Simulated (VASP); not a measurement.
**CrTe: how cutoff and mesh change the moments**

How far do the magnetic moments of CrTe depend on cutoff and mesh? The starting structure is a measured crystal structure from the Crystallography Open Database. The reference starts from ferromagnetic moments.

Main program and level: VASP 6.6.1; Kohn-Sham DFT with plane waves and PAW; PBEsol.

## (1) The structure

It takes space group P6_3/mmc (No. 194, hexagonal). The conventional cell has a = 3.981 Å, b = 3.981 Å, c = 6.211 Å, α = 90.00°, β = 90.00°, γ = 120.00°. Nearest to Te lie 6 Cr at 2.77 Å. Nearest to Cr lie 6 Te at 2.77 Å and 2 Cr at 3.11 Å. Farther neighbours and most contacts between anions are not listed.

## (2) Reference run

Input file INCAR:

```
SYSTEM = CrTe
PREC = Accurate
ENCUT = 400
EDIFF = 1E-07
NELM = 200
ISMEAR = 0
SIGMA = 0.05
LREAL = .FALSE.
ALGO = Normal
GGA = PS
NBANDS = 31
ISPIN = 2
MAGMOM = 0 0 3.6 3.6
LASPH = .TRUE.
LMAXMIX = 4
LORBIT = 11
LWAVE = .FALSE.
LCHARG = .FALSE.
KPAR = 8
```

Input file POSCAR:

```
CrTe
1.0
    3.9810000000      0.0000000000      0.0000000000
   -1.9905000000      3.4476471325      0.0000000000
    0.0000000000      0.0000000000      6.2110000000
Te Cr
2 2
Direct
    0.6666666667      0.3333333333      0.7500000000
    0.3333333333      0.6666666667      0.2500000000
    0.0000000000      0.0000000000      0.5000000000
    0.0000000000      0.0000000000      0.0000000000
```

Input file KPOINTS:

```
Automatic mesh
0
Gamma
10 10 6
0 0 0
```

Potentials, in the order of the species: Te and Cr_pv (PBE family, release 64).

Command:

```sh
$ mpirun -np 8 vasp_std
```

Log:

```text
[banner, memory and clock lines left out]
running    8 mpi-ranks, on    1 nodes
 distrk:  each k-point on    1 cores,    8 groups
 distr:  one band on    1 cores,    1 groups

 POSCAR found type information on POSCAR TeCr
 POSCAR found :  2 types and       4 ions
|                                                                             |
|           W    W    AA    RRRRR   N    N  II  N    N   GGGG   !!!           |
|           W    W   A  A   R    R  NN   N  II  NN   N  G    G  !!!           |
|           W    W  A    A  R    R  N N  N  II  N N  N  G       !!!           |
|           W WW W  AAAAAA  RRRRR   N  N N  II  N  N N  G  GGG   !            |
|           WW  WW  A    A  R   R   N   NN  II  N   NN  G    G                |
|           W    W  A    A  R    R  N    N  II  N    N   GGGG   !!!           |
|                                                                             |
|     For optimal performance we recommend to set                             |
|       NCORE = 2 up to number-of-cores-per-socket                            |
|     NCORE specifies how many cores store one orbital (NPAR=cpu/NCORE).      |
|     This setting can greatly improve the performance of VASP for DFT.       |
|     The default, NCORE=1 might be grossly inefficient on modern             |
|     multi-core architectures or massively parallel machines. Do your        |
|     Unfortunately you need to use the default for GW and RPA                |
|     calculations (for HF NCORE is supported but not extensively tested      |
|     yet).                                                                   |
|                                                                             |

|                                                                             |
|               ----> ADVICE to this user running VASP <----                  |
|                                                                             |
|     You enforced a specific xc type in the INCAR file but a different       |
|     [... a line on the potential file left out ...]
|     I HOPE YOU KNOW WHAT YOU ARE DOING!                                     |
|                                                                             |

 LDA part: xc-table for (Slater+PW92), standard interpolation
 POSCAR, INCAR and KPOINTS ok, starting setup
 FFT: planning ... GRIDC
 FFT: planning ... GRID_SOFT
 FFT: planning ... GRID
 WAVECAR not read
 entering main loop
       N       E                     dE             d eps       ncg     rms          rms(c)
DAV:   1     0.276686335166E+03    0.27669E+03   -0.15758E+04  7696   0.907E+02
DAV:   2    -0.137064898735E+02   -0.29039E+03   -0.27651E+03  7336   0.292E+02
DAV:   3    -0.278432055791E+02   -0.14137E+02   -0.13885E+02  8411   0.709E+01
DAV:   4    -0.281325236337E+02   -0.28932E+00   -0.28885E+00  8277   0.948E+00
DAV:   5    -0.281435722538E+02   -0.11049E-01   -0.11037E-01  9689   0.175E+00    0.141E+01
DAV:   6    -0.276926142995E+02    0.45096E+00   -0.94048E+00  7714   0.273E+01    0.116E+01
DAV:   7    -0.272770236246E+02    0.41559E+00   -0.22492E+00  7686   0.150E+01    0.481E+00
DAV:   8    -0.272876085671E+02   -0.10585E-01   -0.10985E-01  8034   0.149E+00    0.313E+00
DAV:   9    -0.272848085980E+02    0.28000E-02   -0.15780E-02  9011   0.673E-01    0.106E+00
DAV:  10    -0.272878310522E+02   -0.30225E-02   -0.44768E-03  8057   0.464E-01    0.580E-01
DAV:  11    -0.272880964925E+02   -0.26544E-03   -0.16266E-03  8311   0.245E-01    0.192E-01
DAV:  12    -0.272882083009E+02   -0.11181E-03   -0.24715E-04  8394   0.889E-02    0.902E-02
DAV:  13    -0.272882235903E+02   -0.15289E-04   -0.39218E-05  9015   0.450E-02    0.159E-02
DAV:  14    -0.272882252866E+02   -0.16963E-05   -0.51098E-06  8125   0.107E-02    0.715E-03
DAV:  15    -0.272882249563E+02    0.33029E-06   -0.16734E-06  8149   0.102E-02    0.389E-03
DAV:  16    -0.272882246830E+02    0.27332E-06   -0.65738E-08  5232   0.157E-03    0.203E-03
DAV:  17    -0.272882248708E+02   -0.18776E-06   -0.23173E-08  4575   0.995E-04    0.513E-04
DAV:  18    -0.272882247902E+02    0.80557E-07   -0.59740E-09  4207   0.529E-04
   1 F= -.27288225E+02 E0= -.27286085E+02  d E =-.427864E-02  mag=     7.0956
```

Run time: 36 s. Hardware: 8 MPI ranks of Intel Xeon Platinum 8488C (Sapphire Rapids), shared host; peak memory 2.5 GiB.

Lines that name or quote the potential files are left out of all logs, and their timing lines are given in words.

OUTCAR, selected parts (step 2):

```text
ion  position               nearest neighbor table
   1  0.667  0.333  0.750-   3 2.77   4 2.77   3 2.77   4 2.77   3 2.77   4 2.77
   2  0.333  0.667  0.250-   3 2.77   4 2.77   3 2.77   4 2.77   3 2.77   4 2.77
   3  0.000  0.000  0.500-   1 2.77   2 2.77   1 2.77   2 2.77   1 2.77   2 2.77   4 3.11   4 3.11

  LATTYP: Found a hexagonal cell.
 ALAT       =     3.9810000000
 C/A-ratio  =     1.5601607636

 Subroutine GETGRP returns: Found 24 space group operations
 (whereof 12 operations were pure point group operations)

The static configuration has the point symmetry D_3d.
 The point group associated with its full space group is D_6h.

 Found     56 irreducible k-points:

   k-points           NKPTS =     56   k-points in BZ     NKDIM =     56   number of bands    NBANDS=     31

   dimension x,y,z NGX =    28 NGY =   28 NGZ =   42
   dimension x,y,z NGXF=    56 NGYF=   56 NGZF=   84

   ENCUT  =  400.0 eV  29.40 Ry    5.42 a.u.   6.49  6.49 10.13*2*pi/ulx,y,z

   NELECT =      36.0000    total number of electrons

 k-points in reciprocal lattice and weights: Automatic mesh
   0.00000000  0.00000000  0.00000000       0.002
   0.10000000  0.00000000  0.00000000       0.010
   0.20000000  0.00000000  0.00000000       0.010
   0.30000000  0.00000000  0.00000000       0.010
   0.40000000  0.00000000  0.00000000       0.010
   0.50000000  0.00000000  0.00000000       0.005
   0.10000000  0.10000000  0.00000000       0.010
   0.20000000  0.10000000  0.00000000       0.020
   0.30000000  0.10000000  0.00000000       0.020
[...]
0.40000000  0.20000000  0.50000000       0.010
   0.30000000  0.30000000  0.50000000       0.010

 average (electrostatic) potential at core
       1 -86.2073       2 -86.2073       3 -67.3359       4 -67.3359

 E-fermi :   8.6843

 spin component 1
 k-point     1 :       0.0000    0.0000    0.0000
  band No.  band energies     occupation
    ...
     18       7.5094      1.00000
     19       7.6341      1.00000
     20       7.6341      1.00000
     21       8.2478      1.00000
     22       8.5631      0.99969
     23      10.7084      0.00000
     24      10.7084      0.00000
     25      11.0628      0.00000
     26      11.8447      0.00000
     27      13.5926      0.00000
    ...

 k-point     2 :       0.1000    0.0000    0.0000
  band No.  band energies     occupation
    ...
     18       7.4028      1.00000
     19       7.5062      1.00000
     20       7.7112      1.00000
     21       8.5415      0.99997
     22       8.6781      0.56877
     23       9.9277      0.00000
     24      10.5839      0.00000
     25      11.8775      0.00000
     26      12.5531      0.00000
     27      13.5804      0.00000
    ...

 k-point     3 :       0.2000    0.0000    0.0000
  band No.  band energies     occupation
    ...
     17       7.2254      1.00000
     18       7.3091      1.00000
     19       7.4988      1.00000
     20       7.6865      1.00000
     21       8.4586      1.00000
     22       9.1633      0.00000
     23       9.3242      0.00000
     24      10.5029      0.00000
     25      12.1286      0.00000
     26      13.3209      0.00000
    ...

 k-point     4 :       0.3000    0.0000    0.0000
  band No.  band energies     occupation
    ...
     18       7.2352      1.00000
     19       7.4613      1.00000
     20       7.4920      1.00000
     21       8.2372      1.00000
     22       8.6395      0.89727
     23       9.6047      0.00000
     24      10.6175      0.00000
     25      11.9661      0.00000
     26      12.5158      0.00000
     27      13.0071      0.00000
    ...

 k-point     5 :       0.4000    0.0000    0.0000
  band No.  band energies     occupation
    ...
     18       7.2015      1.00000
     19       7.2198      1.00000
     20       7.4923      1.00000
     21       7.8378      1.00000
     22       8.4328      1.00000
     23       9.4665      0.00000
     24      10.7676      0.00000
     25      11.8125      0.00000
     26      12.4992      0.00000
     27      12.5846      0.00000
    ...

 k-point     6 :       0.5000    0.0000    0.0000
  band No.  band energies     occupation
    ...
     18       7.1831      1.00000
     19       7.2599      1.00000
     20       7.4964      1.00000
     21       7.6074      1.00000
     22       8.4034      1.00000
     23       9.3841      0.00000
     24      10.8290      0.00000
     25      11.7424      0.00000
     26      12.3209      0.00000
     27      12.7445      0.00000
    ...

  Total        0.1125904      0.1125904     -1.2695423      0.0000000      0.0000000      0.0000000
  in kB        2.1160972      2.1160972    -23.8605942      0.0000000      0.0000000      0.0000000
  external PRESSURE =      -6.5427999 kB  Pullay stress =       0.0000000 kB

  energy-cutoff  :      400.00
  volume of cell :       85.25
      direct lattice vectors                 reciprocal lattice vectors
     3.981000000  0.000000000  0.000000000     0.251193168  0.145026443  0.000000000
    -1.990500000  3.447647133  0.000000000     0.000000000  0.290052886  0.000000000
     0.000000000  0.000000000  6.211000000     0.000000000  0.000000000  0.161004669

 POSITION                                       TOTAL-FORCE (eV/Angst)
 -----------------------------------------------------------------------------------
      1.99050      1.14922      4.65825        -0.000000     -0.000000      0.000000
     -0.00000      2.29843      1.55275         0.000000      0.000000      0.000000
      0.00000      0.00000      3.10550        -0.000000     -0.000000      0.000000
      0.00000      0.00000      0.00000        -0.000000     -0.000000      0.000000
 -----------------------------------------------------------------------------------
    total drift:                               -0.000000      0.000000      0.000000

  FREE ENERGIE OF THE ION-ELECTRON SYSTEM (eV)
  ---------------------------------------------------
  free  energy   TOTEN  =       -27.2882247902 eV

  energy  without entropy=      -27.2839461469  energy(sigma->0) =      -27.28608547

 total charge
# of ion       s       p       d       tot
------------------------------------------
    1        1.352   2.041   0.062   3.455
    2        1.352   2.041   0.062   3.455
    3        0.233   6.190   4.209  10.631
    4        0.233   6.190   4.209  10.631
--------------------------------------------------
tot          3.169  16.462   8.542  28.173

 magnetization (x)
# of ion       s       p       d       tot
------------------------------------------
    1        0.005  -0.126   0.023  -0.097
    2        0.005  -0.126   0.023  -0.097
    3        0.040   0.033   3.272   3.345
    4        0.040   0.033   3.272   3.345
--------------------------------------------------
tot          0.090  -0.185   6.590   6.495

[... 6 further parts left out ...]
```

The PAW data sets were made with PBE, which is usual practice but a small mismatch for other functionals.

Reference: the moments inside the Cr spheres have a mean size of 3.35 μB, and the cell carries 7.10 μB, with no gap.

## (3) Run with a 6×6×3 mesh

Against step 2 the input has a 6×6×3 mesh.

INCAR is that of step 2.

POSCAR is that of step 2.

Input file KPOINTS:

```
Automatic mesh
0
Gamma
6 6 3
0 0 0
```

Command:

```sh
$ mpirun -np 8 vasp_std
```

Log:

```text
[banner, memory and clock lines left out]
running    8 mpi-ranks, on    1 nodes
[...]
[... a notice as in an earlier step ...]

 [... a notice as in an earlier step ...]

 LDA part: xc-table for (Slater+PW92), standard interpolation
 POSCAR, INCAR and KPOINTS ok, starting setup
[...]
entering main loop
       N       E                     dE             d eps       ncg     rms          rms(c)
DAV:   1     0.273379429932E+03    0.27338E+03   -0.15758E+04  1928   0.905E+02
DAV:   2    -0.138480712316E+02   -0.28723E+03   -0.27395E+03  1820   0.290E+02
DAV:   3    -0.278313086039E+02   -0.13983E+02   -0.13724E+02  2147   0.704E+01
DAV:   4    -0.281223303252E+02   -0.29102E+00   -0.29066E+00  2083   0.941E+00
[...]
DAV:  15    -0.273105992832E+02    0.61202E-06   -0.12658E-06  1997   0.772E-03    0.411E-03
DAV:  16    -0.273105989618E+02    0.32142E-06   -0.55586E-08  1369   0.137E-03    0.141E-03
DAV:  17    -0.273105990348E+02   -0.72962E-07   -0.24903E-08  1155   0.104E-03
   1 F= -.27310599E+02 E0= -.27309448E+02  d E =-.230172E-02  mag=     7.2321
```

Elapsed: 18 s, on 8 MPI ranks; peak memory 1.9 GiB; 1.7 min of CPU time.

From OUTCAR (step 3):

```text
  Total        0.3182210      0.3182210     -0.7892021      0.0000000     -0.0000000      0.0000000
  in kB        5.9808506      5.9808506    -14.8327712      0.0000000     -0.0000000      0.0000000
  external PRESSURE =      -0.9570233 kB  Pullay stress =       0.0000000 kB

 POSITION                                       TOTAL-FORCE (eV/Angst)
 -----------------------------------------------------------------------------------
      1.99050      1.14922      4.65825        -0.000000      0.000000      0.000000
     -0.00000      2.29843      1.55275        -0.000000     -0.000000      0.000000
      0.00000      0.00000      3.10550         0.000000      0.000000      0.000000
      0.00000      0.00000      0.00000         0.000000      0.000000      0.000000
 -----------------------------------------------------------------------------------
    total drift:                               -0.000000      0.000000      0.000000

  FREE ENERGIE OF THE ION-ELECTRON SYSTEM (eV)
  ---------------------------------------------------
  free  energy   TOTEN  =       -27.3105990348 eV

  energy  without entropy=      -27.3082973194  energy(sigma->0) =      -27.30944818

 magnetization (x)
# of ion       s       p       d       tot
------------------------------------------
    1        0.007  -0.128   0.025  -0.096
    2        0.007  -0.128   0.025  -0.096
    3        0.041   0.034   3.322   3.397
    4        0.041   0.034   3.322   3.397
--------------------------------------------------
tot          0.096  -0.187   6.693   6.602

[... 1 part as in an earlier step ...]

[... 2 further parts left out ...]
[key lines of the parts left out:]
E-fermi :   8.6629
```

A 6×6×3 mesh: the moments inside the Cr spheres have a mean size of 3.40 μB, and the cell carries 7.23 μB, with no gap.

(Part 1 of 2 ends here.)

[Lines on the potential files, build, host, timing and source positions are cut from VASP's logs without a mark.]

[Logs are printed without paths, hosts, clocks, repeated set-up lines and the standing remarks that a program may print on its own settings, such as how far it seeks lower states.]

[Hosts, paths, dates, database ids (printed as entryN), source tags and the programs' standing remarks are cut or masked in the printed files.]
